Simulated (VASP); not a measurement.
# SbAs (R3m) in VASP: single point with PBEsol

Aim: the single point of SbAs with PBEsol.

Program: VASP 6.6.1. These are calculated values, not measurements. Logs are shortened: lines on timing, memory, paths and dates and some standing lists are left out, and cuts for length are marked.

## Step 1: The cell of the first run

The structure is trigonal, space group R3m (No. 160). Conventional cell: a = 4.065 Å, b = 4.065 Å, c = 11.150 Å, α = 90.00°, β = 90.00°, γ = 120.00°. Within 3.6 Å of Sb (site symmetry 3m) lie 6 As at 2.73 to 3.30 Å. As (site symmetry 3m) has 6 Sb at 2.73 to 3.30 Å within 3.6 Å.

## Step 2: Single point, PBEsol

INCAR

```
SYSTEM = SbAs
ALGO = Normal ; EDIFF = 1E-6
ENCUT = 510 ; GGA = PS
GGA_COMPAT = .False. ; ISIF = 2
ISMEAR = 0 ; LASPH = .True.
LCHARG = .False. ; LREAL = .False.
LWAVE = .False. ; NBANDS = 22
NELM = 120 ; PREC = Accurate
SIGMA = 0.1
```

KPOINTS

```
k-points
0
Gamma
  6 6 6
  0 0 0
```

POSCAR

```
SbAs
1.0
    2.0327141219      1.1735880455      3.7165943000
   -2.0327141219      1.1735880455      3.7165943000
    0.0000000000     -2.3471760909      3.7165943000
Sb As
1 1
Direct
    0.2290984100      0.2290984100      0.2290984100
    0.7708995900      0.7708995900      0.7708995900
```

Potentials or basis: VASP PAW PBE potentials, release 64 (Sb_d_GW, As_d).

The run is started by

```
> cat potpaw_PBE.64/Sb_d_GW/POTCAR potpaw_PBE.64/As_d/POTCAR > POTCAR
> mpirun -np 1 vasp_std > vasp.out
```

OUTCAR:

```text
SYSTEM = SbAs
   EDIFF = 1E-6
   ENCUT = 510
   GGA = PS
   ISIF = 2
   ISMEAR = 0
   LASPH = .True.
   LREAL = .False.
   NELM = 120
   PREC = Accurate

 ion  position               nearest neighbor table
   1  0.229  0.229  0.229-   2 2.73   2 2.73   2 2.73
   2  0.771  0.771  0.771-   1 2.73   1 2.73   1 2.73

  LATTYP: Found a trigonal (rhomboedric) cell.
 ALAT       =     4.3957148216
 COS(alpha) =     0.5723154261

  Lattice vectors:

 A1 = (   2.0327141219,   1.1735880455,   3.7165943000)
 A2 = (  -2.0327141219,   1.1735880455,   3.7165943000)
 A3 = (   0.0000000000,  -2.3471760909,   3.7165943000)

Analysis of symmetry for initial positions (statically):
=====================================================================
 Subroutine PRICEL returns:
 Original cell was already a primitive cell.

 Routine SETGRP: Setting up the symmetry group for a
 trigonal (rhombohedral) supercell.

 Subroutine GETGRP returns: Found  6 space group operations
 (whereof  6 operations were pure point group operations)
 out of a pool of 12 trial point group operations.

The static configuration has the point symmetry C_3v.

Analysis of symmetry for dynamics (positions and initial velocities):
=====================================================================
 Subroutine PRICEL returns:
 Original cell was already a primitive cell.

 Routine SETGRP: Setting up the symmetry group for a
 trigonal (rhombohedral) supercell.

 Subroutine GETGRP returns: Found  6 space group operations
 (whereof  6 operations were pure point group operations)
 out of a pool of 12 trial point group operations.

The dynamic configuration has the point symmetry C_3v.

 Subroutine INISYM returns: Found  6 space group operations
 (whereof  6 operations are pure point group operations),
 and found     1 'primitive' translations

----------------------------------------------------------------------------------------

                                     Primitive cell

  volume of cell :      53.1972

  direct lattice vectors                    reciprocal lattice vectors
     2.032714122  1.173588046  3.716594300     0.245976547  0.142014625  0.089687845
    -2.032714122  1.173588046  3.716594300    -0.245976547  0.142014625  0.089687845
     0.000000000 -2.347176091  3.716594300     0.000000000 -0.284029251  0.089687845

  length of vectors
     4.395714822  4.395714822  4.395714822     0.297853193  0.297853193  0.297853193

  position of ions in fractional coordinates (direct lattice)
     0.229098410  0.229098410  0.229098410
     0.770899590  0.770899590  0.770899590

  ion indices of the primitive-cell ions
   primitive index   ion index
                 1           1
                 2           2

----------------------------------------------------------------------------------------

 KPOINTS: k-points

Automatic generation of k-mesh.
 Grid dimensions read from file:
 generate k-points for:    6    6    6

 Generating k-lattice:

  Cartesian coordinates                     Fractional coordinates (reciprocal lattice)
     0.040996091  0.023669104  0.014947974     0.166666667  0.000000000  0.000000000
    -0.040996091  0.023669104  0.014947974     0.000000000  0.166666667  0.000000000
     0.000000000 -0.047338208  0.014947974     0.000000000  0.000000000  0.166666667

  Length of vectors
     0.049642199  0.049642199  0.049642199

  Shift w.r.t. Gamma in fractional coordinates (k-lattice)
     0.000000000  0.000000000  0.000000000

 Subroutine IBZKPT returns following result:
 ===========================================

 Found     32 irreducible k-points:

 Following reciprocal coordinates:
            Coordinates               Weight
  0.000000  0.000000  0.000000      1.000000
  0.166667  0.000000  0.000000      6.000000
  0.333333  0.000000  0.000000      6.000000
  0.500000  0.000000  0.000000      3.000000
  0.166667  0.166667  0.000000      6.000000
  0.333333  0.166667  0.000000     12.000000
[... 16 lines left out ...]
  0.500000  0.500000  0.166667      6.000000
 -0.333333  0.500000  0.166667     12.000000
 [... further k-points ...]
   k-points           NKPTS =     32   k-points in BZ     NKDIM =     32   number of bands    NBANDS=     22
   number of dos      NEDOS =    301   number of ions     NIONS =      2
   total plane-waves  NPLWV =  32768
   dimension x,y,z NGX =    32 NGY =   32 NGZ =   32
   dimension x,y,z NGXF=    64 NGYF=   64 NGZF=   64
   ions per type =               1   1
   NGX,Y,Z   is equivalent  to a cutoff of  12.10, 12.10, 12.10 a.u.
   NGXF,Y,Z  is equivalent  to a cutoff of  24.20, 24.20, 24.20 a.u.
 SYSTEM =  SbAs
   PREC   = accura    normal or accurate (medium, high low for compatibility)
   ISTART =      0    job   : 0-new  1-cont  2-samecut
   ICHARG =      2    charge: 1-file 2-atom 10-const
   ISPIN  =      1    spin polarized calculation?
   LNONCOLLINEAR =      F non collinear calculations
   LSORBIT =      F    spin-orbit coupling
   LASPH  =      T    aspherical Exc in radial PAW
   ENCUT  =  510.0 eV  37.48 Ry    6.12 a.u.   8.09  8.09  8.09*2*pi/ulx,y,z
   NELM   =    120;   NELMIN=  2; NELMDL= -5     # of ELM steps
   EDIFF  = 0.1E-05   stopping-criterion for ELM
   LREAL  =      F    real-space projection
   EDIFFG = 0.1E-04   stopping-criterion for IOM
   NSW    =      0    number of steps for IOM
   IBRION =     -1    ionic relax: 0-MD 1-quasi-New 2-CG
   NFREE  =      0    steps in history (QN), initial steepest desc. (CG)
   ISIF   =      2    stress and relaxation
   ISYM   =      2    0-nonsym 1-usesym 2-fastsym
   POTIM  = 0.5000    time-step for ionic-motion
   TEBEG  =    0.0;   TEEND  =   0.0 temperature during run
   PSTRESS=    0.0 pullay stress
   NELECT =      30.0000    total number of electrons
   NUPDOWN=      -1.0000    fix difference up-down
   EMIN   =  10.00;   EMAX   =-10.00  energy-range for DOS
   EFERMI =   0.00;   METHOD = LEGACY
   ISMEAR =     0;   SIGMA  =   0.10  broadening in eV -4-tet -1-fermi 0-gaus
   EFERMI_NEDOS =   21; number of points for ismear=-14 and -15
   IALGO  =     38    algorithm
   IMIX   =      4    mixing-type and parameters
     AMIX     =   0.40;   BMIX     =  1.00
     AMIX_MAG =   1.60;   BMIX_MAG =  1.00
  volume/ion in A,a.u.               =      26.60       179.50
  Fermi-wavevector in a.u.,A,eV,Ry     =   1.352547  2.555944 24.890282  1.829384
  Thomas-Fermi vector in A             =   2.479877
   LORBIT       =      0    0 simple, 1 ext, 2 COOP (PROOUT), +10 PAW based schemes
   GGA     = PS    functional components
   LHFCALC =     F    Hartree Fock is set to
   AEXX    =    0.0000 exact exchange contribution
   IVDW    =     0    specifies the selected vdW correction
   LEPSILON=     F    determine dielectric tensor
   LRPA    =     F    only Hartree local field effects (RPA)
 non-spin polarized calculation
 Gauss-broadening in eV      SIGMA  =   0.10
  energy-cutoff  :      510.00
  volume of cell :       53.20
 maximum number of plane-waves:      1418
   NGX = 17   NGY = 17   NGZ = 17

 number of electron      30.0000001 magnetization

 Free energy of the ion-electron system (eV)
  ---------------------------------------------------
  ext. energy  EPLUGINS =         0.00000000
  ---------------------------------------------------
  free energy    TOTEN  =        -9.73586405 eV

  energy without entropy =       -9.73414415  energy(sigma->0) =       -9.73500410

 E-fermi :   4.1839     XC(G=0): -10.2595

 val. band max:        4.1806949740   @ k =   0.3333   0.1667   0.1667
 cond. band min:       4.6919379928   @ k =   0.5000   0.0000   0.0000
 fundamental gap:      0.5112430188
 Fermi energy:         4.1838602217

 k-point     1 :       0.0000    0.0000    0.0000
  band No.  band energies     occupation
      1     -31.6195      2.00000
      2     -31.6195      2.00000
      3     -31.6073      2.00000
      4     -31.6073      2.00000
      5     -31.6012      2.00000
      6     -25.0628      2.00000
[... 14 lines left out ...]
     21      10.4892      0.00000
     22      11.7625      0.00000

 k-point     2 :       0.1667    0.0000    0.0000
  band No.  band energies     occupation
      1     -31.6194      2.00000
      2     -31.6192      2.00000
      3     -31.6073      2.00000
      4     -31.6073      2.00000
      5     -31.6010      2.00000
      6     -25.0634      2.00000
[... 14 lines left out ...]
     21      10.5221      0.00000
     22      13.6856      0.00000

 k-point     3 :       0.3333    0.0000    0.0000
  band No.  band energies     occupation
      1     -31.6192      2.00000
      2     -31.6186      2.00000
      3     -31.6072      2.00000
      4     -31.6072      2.00000
      5     -31.6007      2.00000
      6     -25.0648      2.00000
[... 14 lines left out ...]
     21      12.2970      0.00000
     22      15.3117      0.00000

 k-point     4 :       0.5000    0.0000    0.0000
  band No.  band energies     occupation
      1     -31.6191      2.00000
      2     -31.6183      2.00000
      3     -31.6072      2.00000
      4     -31.6071      2.00000
      5     -31.6005      2.00000
      6     -25.0656      2.00000
[... 14 lines left out ...]
     21      14.2806      0.00000
     22      14.7475      0.00000

 k-point     5 :       0.1667    0.1667    0.0000
  band No.  band energies     occupation
      1     -31.6193      2.00000
      2     -31.6192      2.00000
      3     -31.6073      2.00000
      4     -31.6072      2.00000
      5     -31.6010      2.00000
      6     -25.0637      2.00000
[... 417 lines left out ...]
 k-point    22 :      -0.1667    0.3333    0.1667
  band No.  band energies     occupation
      1     -31.6190      2.00000
      2     -31.6185      2.00000
      3     -31.6073      2.00000
      4     -31.6070      2.00000
      5     -31.6005      2.00000
      6     -25.0643      2.00000
[... 14 lines left out ...]
     21      13.6566      0.00000
     22      14.8623      0.00000

 k-point    23 :       0.5000    0.5000    0.1667
  band No.  band energies     occupation
      1     -31.6193      2.00000
      2     -31.6186      2.00000
      3     -31.6073      2.00000
      4     -31.6069      2.00000
      5     -31.6005      2.00000
      6     -25.0662      2.00000
[... 14 lines left out ...]
     21      14.4513      0.00000
     22      15.0581      0.00000

 k-point    24 :      -0.3333    0.5000    0.1667
  band No.  band energies     occupation
      1     -31.6191      2.00000
      2     -31.6185      2.00000
      3     -31.6073      2.00000
      4     -31.6069      2.00000
      5     -31.6004      2.00000
      6     -25.0649      2.00000
[... 14 lines left out ...]
     21      14.8196      0.00000
     22      15.8672      0.00000

 [... further k-points ...]

------------------------ aborting loop because EDIFF is reached ----------------------------------------

  FORCE on cell =-STRESS in cart. coord.  units (eV):
  Direction    XX          YY          ZZ          XY          YZ          ZX
  --------------------------------------------------------------------------------------
  -------------------------------------------------------------------------------------
  Total       -0.5384857     -0.5384857     -0.8409141      0.0000000     -0.0000000      0.0000000
  in kB      -16.2179667    -16.2179667    -25.3264228      0.0000000     -0.0000000      0.0000000
  external PRESSURE =     -19.2541187 kB  Pullay stress =       0.0000000 kB

 VOLUME and BASIS-vectors are now :
 -----------------------------------------------------------------------------
  energy-cutoff  :      510.00
  volume of cell :       53.20
      direct lattice vectors                 reciprocal lattice vectors
     2.032714122  1.173588046  3.716594300     0.245976547  0.142014625  0.089687845
    -2.032714122  1.173588046  3.716594300    -0.245976547  0.142014625  0.089687845
     0.000000000 -2.347176091  3.716594300     0.000000000 -0.284029251  0.089687845

 POSITION                                       TOTAL-FORCE (eV/Angst)
 -----------------------------------------------------------------------------------
      0.00000      0.00000      2.55440         0.000000      0.000000      0.053288
      0.00000      0.00000      8.59536         0.000000     -0.000000     -0.053288
 -----------------------------------------------------------------------------------
    total drift:                                0.000000     -0.000000      0.000823

  FREE ENERGIE OF THE ION-ELECTRON SYSTEM (eV)
  ---------------------------------------------------
  free  energy   TOTEN  =        -9.7358640465 eV

  energy  without entropy=       -9.7341441487  energy(sigma->0) =       -9.73500410
```

Run time: 16 s. Hardware: 1 thread of Intel Xeon Platinum 8488C (Sapphire Rapids), shared host; peak memory 0.21 GiB.

Results:

```yaml
Free_energy: -9.7359 eV
Pressure: -1.9 GPa
Largest_force: 0.053 eV/Å
Band_gap_on_the_k_mesh: zero (bands 15 and 16 overlap by 0.12 eV)
```

Forces on the atoms (eV/Å):
```
Sb   0.000  0.000  0.053
As   0.000  0.000 -0.053
```

Levels at points of the mesh, in eV from the Fermi level:
```
           k point  band 11  band 12  band 13  band 14  band 15  band 16  band 17  band 18  band 19  band 20
(0.00, 0.00, 0.00)   -13.52    -5.47    -2.18    -1.72    -1.72     1.94     2.92     2.92     6.14     6.14
(0.50, 0.00, 0.00)   -11.34    -9.78    -2.26    -2.23    -0.42    -0.13     0.51     1.16     7.83     8.60
(0.50, 0.50, 0.00)   -11.23    -8.50    -5.39    -3.73    -3.58     1.64     5.06     5.97     6.70     9.86
(0.50, 0.50, 0.50)   -12.30    -9.13    -1.40    -1.40    -0.57     0.76     0.76     1.56     7.19     9.65
```

Caveat: semilocal functionals underestimate gaps, and a narrow one can read as zero; the PAW data sets were made with another functional, which shifts forces and pressure a little; spin-orbit coupling is left out, which moves the levels of the heavy elements.

The gap in the log of VASP goes by the Fermi energy; the results here count the filled bands.